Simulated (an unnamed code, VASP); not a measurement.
**One calculation of K2CuBr2F2, two programs**

The input run.py:

```python
from ase.calculators.vasp import Vasp
from ase.dft.bandgap import bandgap
from ase.io import read

atoms = read('K2CuBr2F2.cif', primitive_cell=True, subtrans_included=False)
calc = Vasp(
    directory='calc',
    xc='revpbe',
    pp='PBE',
    setups='recommended',
    prec='Accurate',
    encut=520,
    ediff=1e-07,
    ismear=-1,
    sigma=0.05,
    lreal=False,
    lasph=True,
    nelm=100,
    algo='Fast',
    isif=2,
    lwave=False,
    lcharg=True,
    ivdw=12,
    lelf=True,
    lvhar=True,
    kpts=[5, 5, 4],
    gamma=True,
    nbands=38,
)
atoms.calc = calc

print('energy (eV):', atoms.get_potential_energy())
print('free energy (eV):', atoms.get_potential_energy(force_consistent=True))
print('forces (eV/A):')
print(atoms.get_forces())
print('stress (eV/A^3, Voigt):', atoms.get_stress())
print('Fermi level (eV):', calc.get_fermi_level())
gap, top, bottom = bandgap(calc)
print('band gap (eV):', gap, 'from (spin, k, band)', top, 'to', bottom)
```

Contents of K2CuBr2F2.cif:

```cif
data_K2CuBr2F2
_cell_length_a 4.96133506
_cell_length_b 4.96133506
_cell_length_c 6.54519170
_cell_angle_alpha 90.00000000
_cell_angle_beta 90.00000000
_cell_angle_gamma 90.00000000
_space_group_name_H-M_alt 'P4/mmm'
_space_group_name_Hall '-P 4 2'
_space_group_IT_number 123
loop_
_space_group_symop_operation_xyz
'x,y,z'
'-x,-y,-z'
'-y,x,z'
'y,-x,-z'
'-x,-y,z'
'x,y,-z'
'y,-x,z'
'-y,x,-z'
'x,-y,-z'
'-x,y,z'
'-y,-x,-z'
'y,x,z'
'-x,y,-z'
'x,-y,z'
'y,x,-z'
'-y,-x,z'
loop_
_atom_site_label
_atom_site_type_symbol
_atom_site_symmetry_multiplicity
_atom_site_Wyckoff_symbol
_atom_site_fract_x
_atom_site_fract_y
_atom_site_fract_z
_atom_site_occupancy
Br1 Br 2 f 0.5000000000 0.0000000000 0.0000000000 1
Cu1 Cu 1 a 0.0000000000 0.0000000000 0.0000000000 1
K1 K 2 e 0.5000000000 0.0000000000 0.5000000000 1
F1 F 1 d 0.5000000000 0.5000000000 0.5000000000 1
F2 F 1 b 0.0000000000 0.0000000000 0.5000000000 1
```

File input.yaml:

```yaml
crystal:
  lattice:
    - [4.96133506, 0.0, 0.0]
    - [0.0, 4.96133506, 0.0]
    - [0.0, 0.0, 6.5451917]
  atoms:
    - { symbol: Br, position: [0.5, 0.0, 0.0] }
    - { symbol: Br, position: [0.0, 0.5, 0.0] }
    - { symbol: Cu, position: [0.0, 0.0, 0.0] }
    - { symbol: K, position: [0.5, 0.0, 0.5] }
    - { symbol: K, position: [0.0, 0.5, 0.5] }
    - { symbol: F, position: [0.5, 0.5, 0.5] }
    - { symbol: F, position: [0.0, 0.0, 0.5] }
hamiltonian:
  xc: revpbe
  pseudopotentials: { kind: paw }
  dispersion: d3bj
kpoints:
  mp_grid: { grid: [5, 5, 4] }
scf:
  occupations: { method: fermi_dirac, width: 0.05 }
output:
  forces: true
  stress: true
  eigenvalues: true
```

Change from the starting cell: volume scaled by 0.96.

Alike in both runs: task single point; functional revPBE; dispersion D3(BJ); k mesh 5 × 5 × 4; occupations fermi-dirac, width 0.05 eV; no spin polarisation.

|  | VASP | unnamed code |
| --- | --- | --- |
| version | VASP 6.6.1 | unnamed code |
| potentials or method | VASP PAW PBE potentials, release 64 (Br, Cu, K_sv, F) | unnamed-code PAW |
| plane-wave cutoff (eV) | 520 | 420 |
| valence electrons in the cell | 57 | 65 |

The unnamed code gave:

| Item | Value |
| --- | --- |
| gap on the k mesh at the Fermi level (eV) | none |
| pressure (GPa) | 1.5 |
| largest component of the traceless stress (GPa) | 0.76 |
| dispersion energy (meV/atom) | -368.9 |

Which values does VASP return?

gap on the k mesh at the Fermi level (eV): none; pressure (GPa): 1.6; largest component of the traceless stress (GPa): 0.92; dispersion energy (meV/atom): -368.9.

A gap of «none» marks a metal or a gap that the smearing closes. The two sets of potentials don't hold the same shells in valence.

Caveats: an odd number of electrons without spin polarisation forces a metal; a magnetic or distorted state may lie lower; the run has no spin polarisation; semilocal functionals often make such compounds metallic where correlation or magnetic order opens a gap, which also shifts bond lengths; pairwise dispersion overbinds metals, which lowers pressure and volume; the PAW data sets were made with another functional, which shifts forces and pressure a little (VASP); the PAW data sets come from PBE, with cores solved anew for the run's functional, which leaves a small shift of forces and pressure (unnamed code).

How long it took:

|  | VASP | unnamed code |
| --- | --- | --- |
| wall time | not given | 3.3 s |
| run on | 1 core | 4 threads |
| processor | Intel Xeon Platinum 8375C (Ice Lake) | Arm Neoverse V1 |
| launch command | `python run.py` | `dft run input.yaml --threads 4 --pin off --max-ram 11264MiB --backend cpu --events-out ev --progress --plain --runs-dir out` |

Each run was timed once on a host shared with other jobs, which can slow it. A run may also have computed things that aren't shown. The unnamed code was a development build.
